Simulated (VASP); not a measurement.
Wanted: the native input for a VASP 6.6.1 run.

```yaml
Task: single point
Functional: PBE
Potentials_or_basis: VASP PAW PBE potentials, release 64 (Rb_sv, Sr_sv, Cl)
Cutoff: 520 eV
k_mesh: 4 × 4 × 4
Occupations: gaussian, width 0.05 eV
Spin: no spin polarisation
Dipole_correction: no
Further_INCAR_settings: ALGO = Fast; EDIFF = 1e-06; NBANDS = 28
```

The structure of RbSrCl3 lies in POSCAR:

```
RbSrCl3
1.0
    5.6963040000      0.0000000000      0.0000000000
    0.0000000000      5.6963040000      0.0000000000
    0.0000000000      0.0000000000      5.6963040000
Rb Sr Cl
1 1 3
Direct
    0.5000000000      0.5000000000      0.5000000000
    0.0152032863      0.0152032863      0.0152032863
    0.5000000000      0.0000000000      0.0000000000
    0.0000000000      0.5000000000      0.0000000000
    0.0000000000      0.0000000000      0.5000000000
```

The cell comes from a database or a generator and needn't be the stable form of this composition.


These files were run (other wordings do the same):

INCAR

```
SYSTEM = RbSrCl3
PREC = Accurate
ENCUT = 520
EDIFF = 1E-6
ISMEAR = 0
SIGMA = 0.05
LREAL = .False.
LASPH = .True.
NELM = 100
ALGO = Fast
ISIF = 2
LWAVE = .False.
LCHARG = .True.
GGA = PE
LELF = .True.
LVHAR = .True.
NBANDS = 28
```

KPOINTS

```
regular mesh
0
Gamma
  4 4 4
  0 0 0
```

Potentials or basis: VASP PAW PBE potentials, release 64 (Rb_sv, Sr_sv, Cl).

The run is started by

```bash
$ cat potpaw_PBE.64/Rb_sv/POTCAR potpaw_PBE.64/Sr_sv/POTCAR potpaw_PBE.64/Cl/POTCAR > POTCAR
$ mpirun -np 1 vasp_std > vasp.out
```

Results of the run:

```
Pressure               : 0.2 GPa
Largest force          : 0.682 eV/Å
Band gap on the k mesh : 4.63 eV, indirect (least direct gap 4.85 eV)
```

It took 56 s on 1 thread of Intel(R) Xeon(R) 6975P-C (Granite Rapids) (shared host), peak memory 0.28 GiB.
